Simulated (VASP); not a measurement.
# Li2VO2 (P-3m1) in VASP: further runs, part 2 of 2

VASP 6.6.1.

## 3. Single point, r2SCAN, collinear spin, typed start

Contents of POSCAR:

```
Li2VO2
1.0
    3.1636733865      0.0000000000      0.0000000000
   -1.5818366932      2.7398215220      0.0000000000
    0.0000000000      0.0000000000      5.0893267244
Li V O
2 1 2
Direct
    0.3333333333      0.6666666667      0.1342206550
    0.6666666667      0.3333333333      0.8657793450
    0.0000000000      0.0000000000      0.5000000000
    0.3333333333      0.6666666667      0.7390748199
    0.6666666667      0.3333333333      0.2609251801
```

Contents of INCAR.step1:

```
PREC = Accurate
ENCUT = 520
ISMEAR = 0
SIGMA = 0.02
LREAL = False
LASPH = True
NELM = 150
ISPIN = 2
MAGMOM = 0 0 2.56 0 0
LMAXMIX = 4
NBANDS = 28
GGA = PE
ALGO = Normal
EDIFF = 1E-4
LWAVE = True
LCHARG = False
```

Contents of INCAR.step2:

```
PREC = Accurate
ENCUT = 520
EDIFF = 1E-7
ISMEAR = 0
SIGMA = 0.02
LREAL = False
LASPH = True
NELM = 150
ALGO = Normal
ISIF = 2
LWAVE = False
LCHARG = False
ISPIN = 2
MAGMOM = 0 0 2.56 0 0
LORBIT = 11
LMAXMIX = 4
METAGGA = R2SCAN
LMIXTAU = True
NBANDS = 28
ISTART = 1
```

Contents of KPOINTS:

```
Automatic mesh
0
Gamma
  9 9 6
```

Potentials or basis: VASP PAW PBE potentials, release 64 (Li_sv, V_sv, O).

Run with:

```bash
cat potpaw_PBE.64/Li_sv/POTCAR potpaw_PBE.64/V_sv/POTCAR potpaw_PBE.64/O/POTCAR > POTCAR
cp INCAR.step1 INCAR
mpirun -np 1 vasp_std > vasp.out
cp INCAR.step2 INCAR
mpirun -np 1 vasp_std > vasp.out
```

OUTCAR:

```text
PREC = Accurate
   ENCUT = 520
   EDIFF = 1E-7
   ISMEAR = 0
   LREAL = False
   LASPH = True
   NELM = 150
   ISIF = 2
   ISPIN = 2
   LORBIT = 11
   METAGGA = R2SCAN
   ISTART = 1

 ion  position               nearest neighbor table
   1  0.333  0.667  0.134-   5 1.94   5 1.94   5 1.94   4 2.01   2 2.28   2 2.28   2 2.28   3 2.61
                             3 2.61   3 2.61
   2  0.667  0.333  0.866-   4 1.94   4 1.94   4 1.94   5 2.01   1 2.28   1 2.28   1 2.28   3 2.61
                             3 2.61   3 2.61
   3  0.000  0.000  0.500-   4 2.19   5 2.19   4 2.19   5 2.19   5 2.19   4 2.19   1 2.61   2 2.61
                             1 2.61   2 2.61   1 2.61   2 2.61
   4  0.333  0.667  0.739-   2 1.94   2 1.94   2 1.94   1 2.01   3 2.19   3 2.19   3 2.19
   5  0.667  0.333  0.261-   1 1.94   1 1.94   1 1.94   2 2.01   3 2.19   3 2.19   3 2.19

  LATTYP: Found a hexagonal cell.
 ALAT       =     3.1636733865
 C/A-ratio  =     1.6086764032

  Lattice vectors:

[... 1660 lines left out ...]
  --------------------------------------------------------------------------------------
  -------------------------------------------------------------------------------------
  Total        0.1595003      0.1595003      0.0628192      0.0000000      0.0000000     -0.0000000
  in kB        5.7929241      5.7929241      2.2815430      0.0000000      0.0000000     -0.0000000
  external PRESSURE =       4.6224638 kB  Pullay stress =       0.0000000 kB

 VOLUME and BASIS-vectors are now :
 -----------------------------------------------------------------------------
  energy-cutoff  :      520.00
  volume of cell :       44.11
      direct lattice vectors                 reciprocal lattice vectors
     3.163673387  0.000000000  0.000000000     0.316088255  0.182493639  0.000000000
    -1.581836693  2.739821522  0.000000000     0.000000000  0.364987278  0.000000000
     0.000000000  0.000000000  5.089326724     0.000000000  0.000000000  0.196489645

 POSITION                                       TOTAL-FORCE (eV/Angst)
 -----------------------------------------------------------------------------------
     -0.00000      1.82655      0.68309        -0.000000      0.000000     -0.036917
      1.58184      0.91327      4.40623        -0.000000      0.000000      0.036917
      0.00000      0.00000      2.54466        -0.000000      0.000000     -0.000000
     -0.00000      1.82655      3.76139        -0.000000      0.000000      0.037733
      1.58184      0.91327      1.32793         0.000000      0.000000     -0.037733
 -----------------------------------------------------------------------------------
    total drift:                                0.000000      0.000000     -0.000000

  FREE ENERGIE OF THE ION-ELECTRON SYSTEM (eV)
  ---------------------------------------------------
  free  energy   TOTEN  =       -41.1385194889 eV

  energy  without entropy=      -41.1385194889  energy(sigma->0) =      -41.13851949

 total charge

# of ion       s       p       d       tot
------------------------------------------
    1        2.033   0.037   0.000   2.070
    2        2.033   0.037   0.000   2.070
    3        2.155   6.132   3.156  11.443
    4        1.543   3.534   0.000   5.077
    5        1.543   3.534   0.000   5.077
--------------------------------------------------
tot          9.307  13.274   3.156  25.737

 magnetization (x)

# of ion       s       p       d       tot
------------------------------------------
    1       -0.000   0.001   0.000   0.000
    2       -0.000   0.001   0.000   0.000
    3        0.023   0.014   2.600   2.637
    4        0.002   0.037   0.000   0.039
    5        0.002   0.037   0.000   0.039
--------------------------------------------------
tot          0.025   0.090   2.600   2.714
```

OUTCAR.step1:

```text
PREC = Accurate
   ENCUT = 520
   ISMEAR = 0
   LREAL = False
   LASPH = True
[... 1699 lines left out ...]
      1.58184      0.91327      4.40623         0.000000      0.000000     -0.046139
      0.00000      0.00000      2.54466         0.000000     -0.000000     -0.000000
     -0.00000      1.82655      3.76139        -0.000000     -0.000000     -0.050931
      1.58184      0.91327      1.32793        -0.000000     -0.000000      0.050931
 -----------------------------------------------------------------------------------
    total drift:                                0.000000      0.000000     -0.000000

  FREE ENERGIE OF THE ION-ELECTRON SYSTEM (eV)
  ---------------------------------------------------
  free  energy   TOTEN  =       -31.2334730828 eV

  energy  without entropy=      -31.2334730828  energy(sigma->0) =      -31.23347308
```

OSZICAR.step1:

```text
N       E                     dE             d eps       ncg     rms          rms(c)
DAV:   1     0.324250529865E+03    0.32425E+03   -0.16302E+04  6960   0.124E+03
DAV:   2    -0.137018006884E+02   -0.33795E+03   -0.32051E+03  7356   0.386E+02
DAV:   3    -0.349817781600E+02   -0.21280E+02   -0.20709E+02 10000   0.920E+01
DAV:   4    -0.370085254339E+02   -0.20267E+01   -0.19798E+01 10732   0.186E+01
DAV:   5    -0.370314804890E+02   -0.22955E-01   -0.22943E-01  8556   0.245E+00    0.231E+01
DAV:   6    -0.346066502079E+02    0.24248E+01   -0.45274E+01  7916   0.486E+01    0.204E+01
DAV:   7    -0.309793997119E+02    0.36273E+01   -0.14746E+01  7624   0.420E+01    0.777E+00
DAV:   8    -0.310807153131E+02   -0.10132E+00   -0.11426E+00  7808   0.519E+00    0.626E+00
DAV:   9    -0.312211512401E+02   -0.14044E+00   -0.47793E-01  8004   0.460E+00    0.343E+00
DAV:  10    -0.311915195478E+02    0.29632E-01   -0.14154E-01  8300   0.267E+00    0.328E+00
DAV:  11    -0.312377100937E+02   -0.46191E-01   -0.19599E-02  8108   0.903E-01    0.214E+00
DAV:  12    -0.312296579852E+02    0.80521E-02   -0.73783E-02  7504   0.181E+00    0.955E-01
DAV:  13    -0.312326424526E+02   -0.29845E-02   -0.92755E-03  7740   0.689E-01    0.452E-01
DAV:  14    -0.312330579904E+02   -0.41554E-03   -0.63500E-04  8124   0.202E-01    0.264E-01
DAV:  15    -0.312334721063E+02   -0.41412E-03   -0.79950E-04  7564   0.245E-01    0.608E-02
DAV:  16    -0.312334730828E+02   -0.97653E-06   -0.15048E-04  6400   0.801E-02
   1 F= -.31233473E+02 E0= -.31233473E+02  d E =-.630432E-20  mag=     3.0058
```

It took 4 min on 1 thread of Intel Xeon 6975P-C (Granite Rapids), shared host; peak memory 0.26 GiB.

Results:

```
Free energy                                           : -41.1385 eV
Largest force                                         : 0.038 eV/Å
Band gap on the k mesh                                : 1.32 eV, indirect (least direct gap 1.34 eV)
Net moment                                            : 3.00 μB per cell
Site moments                                          : Li +0.00; V +2.64; O +0.04 μB
Valence electrons inside the program's atomic spheres : Li 2.07; V 11.44; O 5.08
```

Forces on the atoms (eV/Å):
```
Li   0.000  0.000 -0.037
Li   0.000  0.000  0.037
V    0.000  0.000  0.000
O    0.000  0.000  0.038
O    0.000  0.000 -0.038
```

Caveat: the cutoff is under 1.25 times the usual one of these potentials, so pressure, stress and relaxed cells hold a basis-set (Pulay) error; the PAW data sets were made with another functional, which shifts forces and pressure a little; an odd mesh through Γ misses points on the zone boundary, where band edges often lie. r2SCAN opens gaps a little over a GGA but as a rule still falls short of measured ones.
